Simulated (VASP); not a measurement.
# LiMg (R-3m) in VASP: notebook

The runs below take LiMg through single point, with PBEsol.

Program: VASP 6.6.1. These are calculated values, not measurements. Logs are shortened: lines on timing, memory, paths and dates and some standing lists are left out, and cuts for length are marked.

## Step 1: The cell of the first run

Symmetry: R-3m, No. 166, trigonal system. The conventional cell has a = 3.097 Å, b = 3.097 Å, c = 14.600 Å, α = 90.00°, β = 90.00°, γ = 120.00°. Li (site symmetry -3m) has 6 Mg at 3.02 Å and 6 Li at 3.10 Å within 4.0 Å. Within 4.0 Å of Mg (site symmetry -3m) lie 6 Li at 3.02 Å and 6 Mg at 3.10 Å.

## Step 2: Single point, PBEsol (strain along c alone, the other axes held: -3.0 %)

INCAR

```
PREC = Accurate
ENCUT = 520
EDIFF = 1E-6
ISMEAR = 0
SIGMA = 0.1
LREAL = False
LASPH = True
NELM = 60
ALGO = Fast
ISIF = 2
LWAVE = False
LCHARG = True
GGA = PS
LELF = True
LVHAR = True
NBANDS = 16
```

KPOINTS

```
regular mesh
0
Gamma
  15 15 4
```

POSCAR

```
LiMg
1.0
    3.0966003217      0.0000000000      0.0000000000
   -1.5483001609      2.6817345440      0.0000000000
    0.0000000000      0.0000000000     14.5997220736
Li Mg
3 3
Direct
    0.0000000000      0.0000000000      0.0000000000
    0.6666666667      0.3333333333      0.3333333333
    0.3333333333      0.6666666667      0.6666666667
    0.6666666667      0.3333333333      0.8333333333
    0.3333333333      0.6666666667      0.1666666667
    0.0000000000      0.0000000000      0.5000000000
```

Potentials or basis: VASP PAW PBE potentials, release 64 (Li_sv, Mg).

Command:

```bash
$ cat potpaw_PBE.64/Li_sv/POTCAR potpaw_PBE.64/Mg/POTCAR > POTCAR
$ mpirun -np 1 vasp_std > vasp.out
```

OUTCAR:

```text
PREC = Accurate
   ENCUT = 520
   EDIFF = 1E-6
   ISMEAR = 0
   LREAL = False
   LASPH = True
   NELM = 60
   ISIF = 2
   GGA = PS

 ion  position               nearest neighbor table
   1  0.000  0.000  0.000-   4 3.02   5 3.02   4 3.02   5 3.02   4 3.02   5 3.02
   2  0.667  0.333  0.333-   5 3.02   5 3.02   5 3.02   6 3.02   6 3.02   6 3.02
   3  0.333  0.667  0.667-   4 3.02   4 3.02   4 3.02   6 3.02   6 3.02   6 3.02
   4  0.667  0.333  0.833-   3 3.02   3 3.02   3 3.02   1 3.02   1 3.02   1 3.02
   5  0.333  0.667  0.167-   2 3.02   2 3.02   2 3.02   1 3.02   1 3.02   1 3.02
   6  0.000  0.000  0.500-   2 3.02   3 3.02   2 3.02   3 3.02   2 3.02   3 3.02

  LATTYP: Found a hexagonal cell.
 ALAT       =     3.0966003217
 C/A-ratio  =     4.7147583016

  Lattice vectors:

 A1 = (   3.0966003217,   0.0000000000,   0.0000000000)
 A2 = (  -1.5483001609,   2.6817345440,   0.0000000000)
 A3 = (   0.0000000000,   0.0000000000,  14.5997220736)

Analysis of symmetry for initial positions (statically):
=====================================================================
 Subroutine PRICEL returns following result:

  LATTYP: Found a trigonal (rhomboedric) cell.
 ALAT       =     5.1845784703
 COS(alpha) =     0.8216334513

  Lattice vectors:

 A1 = (   1.5483001607,  -0.8939115146,  -4.8665740240)
 A2 = (  -1.5483001605,  -0.8939115148,  -4.8665740255)
 A3 = (  -0.0000000002,   1.7878230294,  -4.8665740240)

   3 primitive cells build up your supercell.

 Routine SETGRP: Setting up the symmetry group for a
 hexagonal supercell.

 Subroutine GETGRP returns: Found 12 space group operations
 (whereof 12 operations were pure point group operations)
 out of a pool of 24 trial point group operations.

The static configuration has the point symmetry D_3d.

Analysis of symmetry for dynamics (positions and initial velocities):
=====================================================================
 Subroutine PRICEL returns following result:

  LATTYP: Found a trigonal (rhomboedric) cell.
 ALAT       =     5.1845784703
 COS(alpha) =     0.8216334513

  Lattice vectors:

[... 107 lines left out ...]
   ISPIN  =      1    spin polarized calculation?
   LNONCOLLINEAR =      F non collinear calculations
   LSORBIT =      F    spin-orbit coupling
   LASPH  =      T    aspherical Exc in radial PAW
   ENCUT  =  520.0 eV  38.22 Ry    6.18 a.u.   5.76  5.76 27.15*2*pi/ulx,y,z
   NELM   =     60;   NELMIN=  2; NELMDL= -5     # of ELM steps
   EDIFF  = 0.1E-05   stopping-criterion for ELM
   LREAL  =      F    real-space projection
   EDIFFG = 0.1E-04   stopping-criterion for IOM
   NSW    =      0    number of steps for IOM
   IBRION =     -1    ionic relax: 0-MD 1-quasi-New 2-CG
   NFREE  =      0    steps in history (QN), initial steepest desc. (CG)
   ISIF   =      2    stress and relaxation
   ISYM   =      2    0-nonsym 1-usesym 2-fastsym
   POTIM  = 0.5000    time-step for ionic-motion
   TEBEG  =    0.0;   TEEND  =   0.0 temperature during run
   PSTRESS=    0.0 pullay stress
   NELECT =      15.0000    total number of electrons
   NUPDOWN=      -1.0000    fix difference up-down
   EMIN   =  10.00;   EMAX   =-10.00  energy-range for DOS
   EFERMI =   0.00;   METHOD = LEGACY
   ISMEAR =     0;   SIGMA  =   0.10  broadening in eV -4-tet -1-fermi 0-gaus
   EFERMI_NEDOS =   21; number of points for ismear=-14 and -15
   IALGO  =     68    algorithm
   IMIX   =      4    mixing-type and parameters
     AMIX     =   0.40;   BMIX     =  1.00
     AMIX_MAG =   1.60;   BMIX_MAG =  1.00
  volume/ion in A,a.u.               =      20.21       136.36
  Fermi-wavevector in a.u.,A,eV,Ry     =   0.815749  1.541543  9.053956  0.665447
  Thomas-Fermi vector in A             =   1.925893
   LORBIT       =      0    0 simple, 1 ext, 2 COOP (PROOUT), +10 PAW based schemes
   GGA     = PS    functional components
   LHFCALC =     F    Hartree Fock is set to
   AEXX    =    0.0000 exact exchange contribution
   IVDW    =     0    specifies the selected vdW correction
   LEPSILON=     F    determine dielectric tensor
   LRPA    =     F    only Hartree local field effects (RPA)
 non-spin polarized calculation
 RMM-DIIS sequential band-by-band and
 Gauss-broadening in eV      SIGMA  =   0.10
  energy-cutoff  :      520.00
  volume of cell :      121.24
 maximum number of plane-waves:      3300
 NGX is ok and might be reduce to    24
   NGX = 11   NGY = 11   NGZ = 55

 number of electron      14.9999982 magnetization

 Free energy of the ion-electron system (eV)
  ---------------------------------------------------
  ext. energy  EPLUGINS =         0.00000000
  ---------------------------------------------------
  free energy    TOTEN  =       -11.25350852 eV

  energy without entropy =      -11.24110494  energy(sigma->0) =      -11.24730673

 E-fermi :   1.8465     XC(G=0):  -8.0378

 val. band max:        1.8421076333   @ k =   0.4000  -0.0000   0.0000
 cond. band min:       1.8538248871   @ k =  -0.1333   0.4000   0.2500
 fundamental gap:      0.0117172538
 Fermi energy:         1.8465293109

 k-point     1 :       0.0000    0.0000    0.0000
  band No.  band energies     occupation
      1     -43.8100      2.00000
      2     -43.8100      2.00000
      3     -43.8100      2.00000
      4      -3.9797      2.00000
      5      -3.6129      2.00000
      6      -3.6129      2.00000
[... 433 lines left out ...]
      3     -43.7977      2.00000
      4       1.2815      2.00000
      5       1.2815      2.00000
      6       1.3435      2.00000
[... 8 lines left out ...]
     15       5.5002      0.00000
     16       6.2398      0.00000

 [... further k-points ...]
[... 5 lines left out ...]
  --------------------------------------------------------------------------------------
  -------------------------------------------------------------------------------------
  Total        0.1556998      0.1556998      1.2691618     -0.0000000      0.0000000      0.0000000
  in kB        2.0575630      2.0575630     16.7718913     -0.0000000      0.0000000      0.0000000
  external PRESSURE =       6.9623391 kB  Pullay stress =       0.0000000 kB

 VOLUME and BASIS-vectors are now :
 -----------------------------------------------------------------------------
  energy-cutoff  :      520.00
  volume of cell :      121.24
      direct lattice vectors                 reciprocal lattice vectors
     3.096600322  0.000000000  0.000000000     0.322934798  0.186446493  0.000000000
    -1.548300161  2.681734544  0.000000000     0.000000000  0.372892985  0.000000000
     0.000000000  0.000000000 14.599722074     0.000000000  0.000000000  0.068494455

 POSITION                                       TOTAL-FORCE (eV/Angst)
 -----------------------------------------------------------------------------------
      0.00000      0.00000      0.00000         0.000000     -0.000000      0.000000
      1.54830      0.89391      4.86657         0.000000      0.000000      0.000000
     -0.00000      1.78782      9.73315         0.000000     -0.000000      0.000000
      1.54830      0.89391     12.16644        -0.000000      0.000000     -0.000000
     -0.00000      1.78782      2.43329        -0.000000     -0.000000      0.000000
      0.00000      0.00000      7.29986        -0.000000     -0.000000      0.000000
 -----------------------------------------------------------------------------------
    total drift:                                0.000000      0.000000      0.000000

  FREE ENERGIE OF THE ION-ELECTRON SYSTEM (eV)
  ---------------------------------------------------
  free  energy   TOTEN  =       -11.2535085173 eV

  energy  without entropy=      -11.2411049396  energy(sigma->0) =      -11.24730673
```

OSZICAR:

```text
N       E                     dE             d eps       ncg     rms          rms(c)
DAV:   1     0.361291715035E+02    0.36129E+02   -0.49466E+03  3200   0.783E+02
DAV:   2    -0.334403925078E+01   -0.39473E+02   -0.37300E+02  3944   0.168E+02
DAV:   3    -0.113348663250E+02   -0.79908E+01   -0.78928E+01  6144   0.355E+01
DAV:   4    -0.115041594318E+02   -0.16929E+00   -0.16922E+00  4096   0.923E+00
DAV:   5    -0.115104826093E+02   -0.63232E-02   -0.63225E-02  5304   0.128E+00    0.167E+00
RMM:   6    -0.113117011048E+02    0.19878E+00   -0.11437E-01  4002   0.877E-01    0.958E-01
RMM:   7    -0.112567656739E+02    0.54935E-01   -0.10846E-01  4524   0.855E-01    0.316E-01
RMM:   8    -0.112528901070E+02    0.38756E-02   -0.77098E-03  4893   0.449E-01    0.329E-02
RMM:   9    -0.112531935073E+02   -0.30340E-03   -0.38669E-03  5383   0.261E-01    0.174E-02
RMM:  10    -0.112533620361E+02   -0.16853E-03   -0.14889E-03  5538   0.145E-01    0.833E-03
RMM:  11    -0.112534543312E+02   -0.92295E-04   -0.67793E-04  5620   0.880E-02    0.104E-02
RMM:  12    -0.112534797651E+02   -0.25434E-04   -0.28263E-04  5279   0.596E-02    0.151E-03
RMM:  13    -0.112534965152E+02   -0.16750E-04   -0.13148E-04  5086   0.385E-02    0.221E-03
RMM:  14    -0.112535041986E+02   -0.76833E-05   -0.55564E-05  4657   0.250E-02    0.369E-03
RMM:  15    -0.112535070038E+02   -0.28053E-05   -0.21677E-05  4344   0.163E-02    0.535E-03
RMM:  16    -0.112535081298E+02   -0.11260E-05   -0.92858E-06  4148   0.120E-02    0.534E-03
RMM:  17    -0.112535085173E+02   -0.38741E-06   -0.35239E-06  4032   0.879E-03
   1 F= -.11253509E+02 E0= -.11247307E+02  d E =-.124036E-01
```

stdout:

```text
POSCAR found type information on POSCAR LiMg
 POSCAR found :  2 types and       6 ions
 scaLAPACK will be used
 -----------------------------------------------------------------------------
|                                                                             |
|                                                                             |
|     You enforced a specific xc type in the INCAR file but a different       |
|     I HOPE YOU KNOW WHAT YOU ARE DOING!                                     |
|                                                                             |
 -----------------------------------------------------------------------------

 LDA part: xc-table for (Slater+PW92), standard interpolation
 POSCAR, INCAR and KPOINTS ok, starting setup
 FFT: planning ... GRIDC
 FFT: planning ... GRID_SOFT
 FFT: planning ... GRID
 WAVECAR not read
 entering main loop
```

Wall time 2.8 min (1 thread of AMD EPYC 9R45 (Zen 5), shared host); peak memory 0.32 GiB.

Results:

```yaml
Free_energy: -11.2535 eV
Band_gap_on_the_k_mesh: zero (an odd number of electrons rules out a gap without spin polarisation)
```

Levels at points of the mesh, in eV from the Fermi level:
```csv
k point,band 4,band 5,band 6,band 7,band 8,band 9,band 10,band 11,band 12,band 13
"(0.00, 0.00, 0.00)",-5.83,-5.46,-5.46,-2.55,-2.55,-0.69,1.49,4.74,4.74,10.42
"(0.00, 0.00, 0.50)",-5.72,-5.72,-5.28,-3.00,-1.51,-1.51,2.66,2.66,6.54,8.33
```

Caveat: the cell differs from its parent crystal (strain along c alone, the other axes held: -3.0 %); the cutoff is under 1.25 times the usual one of these potentials, so pressure, stress and relaxed cells hold a basis-set (Pulay) error; the PAW data sets were made with another functional, which shifts forces and pressure a little.

(Part 1 of 2 ends here.)
